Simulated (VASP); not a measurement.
# RbSr3 in VASP: further runs

RbSr3 is run at these levels: PBEsol; tasks: single point.

All numbers are computed with VASP 6.6.1; they aren't measurements. Logs are shortened: lines on timing, memory, paths and dates and some standing lists are left out, and cuts for length are marked.

## 1. The cell of the first run

It takes space group Fm-3m (No. 225, cubic). Conventional cell: a = 9.935 Å, b = 9.935 Å, c = 9.935 Å, α = 90.00°, β = 90.00°, γ = 90.00°. Within 5.6 Å of Rb (site symmetry m-3m) lie 14 Sr at 4.30 to 4.97 Å. Within 5.6 Å of Sr (site symmetry -43m) lie 4 Rb at 4.30 Å and 10 Sr at 4.30 to 4.97 Å. Within 5.6 Å of Sr (site symmetry m-3m) lie 8 Sr at 4.30 Å and 6 Rb at 4.97 Å.

## 2. Single point, PBEsol

The input, INCAR:

```
SYSTEM = RbSr3
ALGO = Normal ; EDIFF = 1E-6
ENCUT = 520 ; GGA = PS
ISIF = 2 ; ISMEAR = -1
LASPH = .True. ; LCHARG = .False.
LREAL = .False. ; LWAVE = .False.
NBANDS = 28 ; NELM = 80
PREC = Accurate ; SIGMA = 0.15
```

The input, KPOINTS:

```
k-points
0
Gamma
  4 4 4
  0 0 0
```

The input, POSCAR:

```
RbSr3
1.0
    0.0000000000      4.9675070000      4.9675070000
    4.9675070000      0.0000000000      4.9675070000
    4.9675070000      4.9675070000      0.0000000000
Rb Sr
1 3
Direct
    0.0000000000      0.0000000000      0.0000000000
    0.2500000000      0.2500000000      0.2500000000
    0.7500000000      0.7500000000      0.7500000000
    0.5000000000      0.5000000000      0.5000000000
```

Potentials or basis: VASP PAW PBE potentials, release 64 (Rb_sv, Sr_sv).

Command:

```sh
$ cat potpaw_PBE.64/Rb_sv/POTCAR potpaw_PBE.64/Sr_sv/POTCAR > POTCAR
$ mpirun -np 1 vasp_std > vasp.out
```

OUTCAR:

```text
SYSTEM = RbSr3
   EDIFF = 1E-6
   ENCUT = 520
   GGA = PS
   ISIF = 2
   ISMEAR = -1
   LASPH = .True.
   LREAL = .False.
   NELM = 80
   PREC = Accurate

 ion  position               nearest neighbor table
   1  0.000  0.000  0.000-   3 4.30   3 4.30   3 4.30   2 4.30   3 4.30   2 4.30   2 4.30   2 4.30
                             4 4.97   4 4.97   4 4.97   4 4.97   4 4.97   4 4.97
   2  0.250  0.250  0.250-   1 4.30   1 4.30   1 4.30   1 4.30   4 4.30   4 4.30   4 4.30   4 4.30
                             3 4.97   3 4.97   3 4.97   3 4.97   3 4.97   3 4.97
   3  0.750  0.750  0.750-   4 4.30   4 4.30   4 4.30   1 4.30   4 4.30   1 4.30   1 4.30   1 4.30
                             2 4.97   2 4.97   2 4.97   2 4.97   2 4.97   2 4.97
   4  0.500  0.500  0.500-   2 4.30   2 4.30   2 4.30   2 4.30   3 4.30   3 4.30   3 4.30   3 4.30
                             1 4.97   1 4.97   1 4.97   1 4.97   1 4.97   1 4.97

  LATTYP: Found a face centered cubic cell.
 ALAT       =     9.9350140000

  Lattice vectors:

 A1 = (   0.0000000000,   4.9675070000,   4.9675070000)
 A2 = (   4.9675070000,   0.0000000000,   4.9675070000)
 A3 = (   4.9675070000,   4.9675070000,   0.0000000000)

Analysis of symmetry for initial positions (statically):
=====================================================================
 Subroutine PRICEL returns:
 Original cell was already a primitive cell.

 Routine SETGRP: Setting up the symmetry group for a
 face centered cubic supercell.

 Subroutine GETGRP returns: Found 48 space group operations
 (whereof 48 operations were pure point group operations)
 out of a pool of 48 trial point group operations.

The static configuration has the point symmetry O_h .

Analysis of symmetry for dynamics (positions and initial velocities):
=====================================================================
 Subroutine PRICEL returns:
 Original cell was already a primitive cell.

 Routine SETGRP: Setting up the symmetry group for a
 face centered cubic supercell.

 Subroutine GETGRP returns: Found 48 space group operations
 (whereof 48 operations were pure point group operations)
 out of a pool of 48 trial point group operations.

The dynamic configuration has the point symmetry O_h .

 Subroutine INISYM returns: Found 48 space group operations
 (whereof 48 operations are pure point group operations),
 and found     1 'primitive' translations

----------------------------------------------------------------------------------------

                                     Primitive cell
[... 78 lines left out ...]
   EDIFF  = 0.1E-05   stopping-criterion for ELM
   LREAL  =      F    real-space projection
   EDIFFG = 0.1E-04   stopping-criterion for IOM
   NSW    =      0    number of steps for IOM
   IBRION =     -1    ionic relax: 0-MD 1-quasi-New 2-CG
   NFREE  =      0    steps in history (QN), initial steepest desc. (CG)
   ISIF   =      2    stress and relaxation
   ISYM   =      2    0-nonsym 1-usesym 2-fastsym
   POTIM  = 0.5000    time-step for ionic-motion
   TEBEG  =    0.0;   TEEND  =   0.0 temperature during run
   PSTRESS=    0.0 pullay stress
   NELECT =      39.0000    total number of electrons
   NUPDOWN=      -1.0000    fix difference up-down
   EMIN   =  10.00;   EMAX   =-10.00  energy-range for DOS
   EFERMI =   0.00;   METHOD = LEGACY
   ISMEAR =    -1;   SIGMA  =   0.15  broadening in eV -4-tet -1-fermi 0-gaus
   EFERMI_NEDOS =   21; number of points for ismear=-14 and -15
   IALGO  =     38    algorithm
   IMIX   =      4    mixing-type and parameters
     AMIX     =   0.40;   BMIX     =  1.00
     AMIX_MAG =   1.60;   BMIX_MAG =  1.00
  volume/ion in A,a.u.               =      61.29       413.60
  Fermi-wavevector in a.u.,A,eV,Ry     =   0.887050  1.676281 10.705838  0.786857
  Thomas-Fermi vector in A             =   2.008297
   LORBIT       =      0    0 simple, 1 ext, 2 COOP (PROOUT), +10 PAW based schemes
   GGA     = PS    functional components
   LHFCALC =     F    Hartree Fock is set to
   AEXX    =    0.0000 exact exchange contribution
   IVDW    =     0    specifies the selected vdW correction
   LEPSILON=     F    determine dielectric tensor
   LRPA    =     F    only Hartree local field effects (RPA)
 non-spin polarized calculation
  energy-cutoff  :      520.00
  volume of cell :      245.16
 maximum number of plane-waves:      6638
 NGX is ok and might be reduce to    54
   NGX = 27   NGY = 27   NGZ = 27

 number of electron      39.0000000 magnetization

 Free energy of the ion-electron system (eV)
  ---------------------------------------------------
  ext. energy  EPLUGINS =         0.00000000
  ---------------------------------------------------
  free energy    TOTEN  =        -6.15120727 eV

  energy without entropy =       -5.79701632  energy(sigma->0) =       -5.97411179

 E-fermi :   1.0400     XC(G=0):  -6.9899

 val. band max:        0.8105309066   @ k =   0.5000   0.2500   0.0000
 cond. band min:       1.0743521288   @ k =   0.2500   0.2500   0.0000
 fundamental gap:      0.2638212221
 Fermi energy:         1.0400282047

 k-point     1 :       0.0000    0.0000    0.0000
  band No.  band energies     occupation
      1     -35.9003      2.00000
      2     -35.8987      2.00000
      3     -35.7367      2.00000
      4     -26.9247      2.00000
      5     -17.8842      2.00000
      6     -17.8842      2.00000
[... 237 lines left out ...]
     27       2.7431      0.00002
     28       3.2220      0.00000

------------------------ aborting loop because EDIFF is reached ----------------------------------------

  FORCE on cell =-STRESS in cart. coord.  units (eV):
  Direction    XX          YY          ZZ          XY          YZ          ZX
  --------------------------------------------------------------------------------------
  -------------------------------------------------------------------------------------
  Total       -0.7962821     -0.7962821     -0.7962821      0.0000000      0.0000000     -0.0000000
  in kB       -5.2039372     -5.2039372     -5.2039372      0.0000000      0.0000000     -0.0000000
  external PRESSURE =      -5.2039372 kB  Pullay stress =       0.0000000 kB

 VOLUME and BASIS-vectors are now :
 -----------------------------------------------------------------------------
  energy-cutoff  :      520.00
  volume of cell :      245.16
      direct lattice vectors                 reciprocal lattice vectors
     0.000000000  4.967507000  4.967507000    -0.100654111  0.100654111  0.100654111
     4.967507000  0.000000000  4.967507000     0.100654111 -0.100654111  0.100654111
     4.967507000  4.967507000  0.000000000     0.100654111  0.100654111 -0.100654111

 POSITION                                       TOTAL-FORCE (eV/Angst)
 -----------------------------------------------------------------------------------
      0.00000      0.00000      0.00000         0.000000      0.000000      0.000000
      2.48375      2.48375      2.48375         0.000000      0.000000      0.000000
      7.45126      7.45126      7.45126        -0.000000     -0.000000     -0.000000
      4.96751      4.96751      4.96751         0.000000      0.000000      0.000000
 -----------------------------------------------------------------------------------
    total drift:                                0.000000      0.000000     -0.000000

  FREE ENERGIE OF THE ION-ELECTRON SYSTEM (eV)
  ---------------------------------------------------
  free  energy   TOTEN  =        -6.1512072717 eV

  energy  without entropy=       -5.7970163160  energy(sigma->0) =       -5.97411179
```

OSZICAR:

```text
N       E                     dE             d eps       ncg     rms          rms(c)
DAV:   1     0.260185220763E+03    0.26019E+03   -0.17200E+04   448   0.116E+03
DAV:   2     0.181824914258E+02   -0.24200E+03   -0.23785E+03   552   0.266E+02
DAV:   3    -0.474576336169E+01   -0.22928E+02   -0.22767E+02   704   0.637E+01
DAV:   4    -0.607918222646E+01   -0.13334E+01   -0.13287E+01   652   0.139E+01
DAV:   5    -0.615019618945E+01   -0.71014E-01   -0.70992E-01   624   0.263E+00    0.180E+01
DAV:   6    -0.614933484786E+01    0.86134E-03   -0.42213E-02   588   0.135E+00    0.100E+01
DAV:   7    -0.615068129218E+01   -0.13464E-02   -0.43365E-02   564   0.149E+00    0.521E-01
DAV:   8    -0.615109385187E+01   -0.41256E-03   -0.51524E-03   684   0.318E-01    0.194E-01
DAV:   9    -0.615116812129E+01   -0.74269E-04   -0.27563E-04   612   0.592E-02    0.576E-02
DAV:  10    -0.615120667313E+01   -0.38552E-04   -0.37034E-05   604   0.387E-02    0.241E-02
DAV:  11    -0.615120727174E+01   -0.59861E-06   -0.22370E-06   456   0.690E-03
   1 F= -.61512073E+01 E0= -.59741118E+01  d E =-.354191E+00
```

stdout:

```text
POSCAR found type information on POSCAR RbSr
 POSCAR found :  2 types and       4 ions
 scaLAPACK will be used
 -----------------------------------------------------------------------------
|                                                                             |
|                                                                             |
|     You enforced a specific xc type in the INCAR file but a different       |
|     I HOPE YOU KNOW WHAT YOU ARE DOING!                                     |
|                                                                             |
 -----------------------------------------------------------------------------

 LDA part: xc-table for (Slater+PW92), standard interpolation
 POSCAR, INCAR and KPOINTS ok, starting setup
 FFT: planning ... GRIDC
 FFT: planning ... GRID_SOFT
 FFT: planning ... GRID
 WAVECAR not read
 entering main loop
```

It took 85 s on 1 thread of Intel Xeon Platinum 8375C at 2.90GHz (Ice Lake), shared host; peak memory 0.39 GiB.

What came out:

```
Free energy            : -6.1512 eV
Pressure               : -0.5 GPa
Band gap on the k mesh : zero (an odd number of electrons rules out a gap without spin polarisation)
```

Caveat: the PAW data sets were made with another functional, which shifts forces and pressure a little.

## 3. Single point, PBEsol

This run uses another cell than the first one, of 58.45 Å³/atom.

The input, INCAR:

```
PREC = Accurate
ENCUT = 520
EDIFF = 1E-6
ISMEAR = -1
SIGMA = 0.15
LREAL = False
LASPH = True
NELM = 100
ALGO = Normal
ISIF = 2
LWAVE = False
LCHARG = False
GGA = PS
NBANDS = 28
```

The input, KPOINTS:

```
regular mesh
0
Gamma
  4 4 4
```

The input, POSCAR:

```
RbSr3
1.0
    0.0286876079      4.8797170219      4.8220858100
    4.8797170219      0.0286876079      4.8220858100
    4.9673322381      4.9673322381     -0.0589276083
Rb Sr
1 3
Direct
    0.0000000000      0.0000000000      0.0000000000
    0.2500794015      0.2500794015      0.2498473700
    0.7499205985      0.7499205985      0.7501526300
    0.5000000000      0.5000000000      0.5000000000
```

Potentials or basis: VASP PAW PBE potentials, release 64 (Rb_sv, Sr_sv).

Command:

```sh
$ cat potpaw_PBE.64/Rb_sv/POTCAR potpaw_PBE.64/Sr_sv/POTCAR > POTCAR
$ mpirun -np 1 vasp_std > vasp.out
```

OUTCAR:

```text
PREC = Accurate
   ENCUT = 520
   EDIFF = 1E-6
   ISMEAR = -1
   LREAL = False
   LASPH = True
   NELM = 100
   ISIF = 2
   GGA = PS

 ion  position               nearest neighbor table
   1  0.000  0.000  0.000-   3 4.20   3 4.20   2 4.20   2 4.20   2 4.23   3 4.23   3 4.30   2 4.30
                             4 4.85   4 4.85   4 4.91   4 4.91   4 4.91   4 4.91
   2  0.250  0.250  0.250-   1 4.20   1 4.20   4 4.20   4 4.20   4 4.23   1 4.23   4 4.30   1 4.30
                             3 4.85   3 4.85   3 4.91   3 4.91   3 4.91   3 4.91
   3  0.750  0.750  0.750-   1 4.20   1 4.20   4 4.20   4 4.20   4 4.23   1 4.23   4 4.30   1 4.30
                             2 4.85   2 4.85   2 4.91   2 4.91   2 4.91   2 4.91
   4  0.500  0.500  0.500-   2 4.20   2 4.20   3 4.20   3 4.20   2 4.23   3 4.23   2 4.30   3 4.30
                             1 4.85   1 4.85   1 4.91   1 4.91   1 4.91   1 4.91

  LATTYP: Found a base centered monoclinic cell.
 ALAT       =    11.8825467916
 B/A-ratio  =     0.5773502692
 C/A-ratio  =     0.5912129692
 COS(beta)  =    -0.5773502692

  Lattice vectors:

 A1 = (  -0.0286876079,  -4.8797170219,  -4.8220858100)
 A2 = (  -4.8797170219,  -0.0286876079,  -4.8220858100)
[... 179 lines left out ...]
 E-fermi :   1.1851     XC(G=0):  -7.1329

 val. band max:        0.9673523845   @ k =  -0.2500  -0.2500   0.2500
 cond. band min:       1.1988710537   @ k =   0.2500   0.0000   0.2500
 fundamental gap:      0.2315186692
 Fermi energy:         1.1850877533

 k-point     1 :       0.0000    0.0000    0.0000
  band No.  band energies     occupation
      1     -35.6618      2.00000
      2     -35.6596      2.00000
      3     -35.4975      2.00000
      4     -26.7467      2.00000
      5     -17.6578      2.00000
      6     -17.6564      2.00000
[... 733 lines left out ...]
     27       2.7942      0.00004
     28       2.8739      0.00003

------------------------ aborting loop because EDIFF is reached ----------------------------------------

  FORCE on cell =-STRESS in cart. coord.  units (eV):
  Direction    XX          YY          ZZ          XY          YZ          ZX
  --------------------------------------------------------------------------------------
  -------------------------------------------------------------------------------------
  Total       -0.2066757     -0.2066757     -0.1629304     -0.3365780      0.1578703      0.1578703
  in kB       -1.4163274     -1.4163274     -1.1165453     -2.3065351      1.0818690      1.0818691
  external PRESSURE =      -1.3164000 kB  Pullay stress =       0.0000000 kB

 VOLUME and BASIS-vectors are now :
 -----------------------------------------------------------------------------
  energy-cutoff  :      520.00
  volume of cell :      233.80
      direct lattice vectors                 reciprocal lattice vectors
     0.028687608  4.879717022  4.822085810    -0.102459562  0.103682252  0.103067281
     4.879717022  0.028687608  4.822085810     0.103682252 -0.102459562  0.103067281
     4.967332238  4.967332238 -0.058927608     0.100053559  0.100053559 -0.101844590

 POSITION                                       TOTAL-FORCE (eV/Angst)
 -----------------------------------------------------------------------------------
      0.00000      0.00000      0.00000        -0.000000      0.000000      0.000000
      2.46857      2.46857      2.39709        -0.000385     -0.000385      0.000814
      7.40717      7.40717      7.18816         0.000385      0.000385     -0.000814
      4.93787      4.93787      4.79262        -0.000000      0.000000      0.000000
 -----------------------------------------------------------------------------------
    total drift:                                0.000000      0.000000     -0.000000

  FREE ENERGIE OF THE ION-ELECTRON SYSTEM (eV)
  ---------------------------------------------------
  free  energy   TOTEN  =        -6.1684083134 eV

  energy  without entropy=       -5.8228077014  energy(sigma->0) =       -5.99560801
```

OSZICAR:

```text
N       E                     dE             d eps       ncg     rms          rms(c)
DAV:   1     0.258900369791E+03    0.25890E+03   -0.16968E+04  1344   0.115E+03
DAV:   2     0.171198416371E+02   -0.24178E+03   -0.23806E+03  1680   0.271E+02
DAV:   3    -0.492202123659E+01   -0.22042E+02   -0.21835E+02  2120   0.622E+01
DAV:   4    -0.611816588885E+01   -0.11961E+01   -0.11921E+01  1932   0.133E+01
DAV:   5    -0.617374812810E+01   -0.55582E-01   -0.55556E-01  1880   0.244E+00    0.187E+01
DAV:   6    -0.616847368278E+01    0.52744E-02   -0.43281E-02  1768   0.133E+00    0.104E+01
DAV:   7    -0.616790233128E+01    0.57135E-03   -0.44742E-02  1704   0.148E+00    0.512E-01
DAV:   8    -0.616830258758E+01   -0.40026E-03   -0.57402E-03  1964   0.330E-01    0.160E-01
DAV:   9    -0.616837291042E+01   -0.70323E-04   -0.29922E-04  1872   0.610E-02    0.671E-02
DAV:  10    -0.616840649407E+01   -0.33584E-04   -0.32469E-05  1704   0.374E-02    0.310E-02
DAV:  11    -0.616840953103E+01   -0.30370E-05   -0.32767E-06  1548   0.945E-03    0.985E-03
DAV:  12    -0.616840811103E+01    0.14200E-05   -0.10326E-06  1076   0.581E-03    0.122E-03
DAV:  13    -0.616840831341E+01   -0.20238E-06   -0.13154E-07   832   0.190E-03
   1 F= -.61684083E+01 E0= -.59956080E+01  d E =-.345601E+00
```

stdout:

```text
POSCAR found type information on POSCAR RbSr
 POSCAR found :  2 types and       4 ions
 scaLAPACK will be used
 -----------------------------------------------------------------------------
|                                                                             |
|                                                                             |
|     You enforced a specific xc type in the INCAR file but a different       |
|     I HOPE YOU KNOW WHAT YOU ARE DOING!                                     |
|                                                                             |
 -----------------------------------------------------------------------------

 LDA part: xc-table for (Slater+PW92), standard interpolation
 POSCAR, INCAR and KPOINTS ok, starting setup
 FFT: planning ... GRIDC
 FFT: planning ... GRID_SOFT
 FFT: planning ... GRID
 WAVECAR not read
 entering main loop
```

Run time: 4.4 min. Hardware: 1 thread of Intel Xeon Platinum 8375C at 2.90GHz (Ice Lake), shared host; peak memory 0.47 GiB.

What came out:

```yaml
Free_energy: -6.1684 eV
Pressure: -0.1 GPa
Band_gap_on_the_k_mesh: zero (an odd number of electrons rules out a gap without spin polarisation)
```

Caveat: the PAW data sets were made with another functional, which shifts forces and pressure a little.

The gap in the log of VASP goes by the Fermi energy; the results here count the filled bands.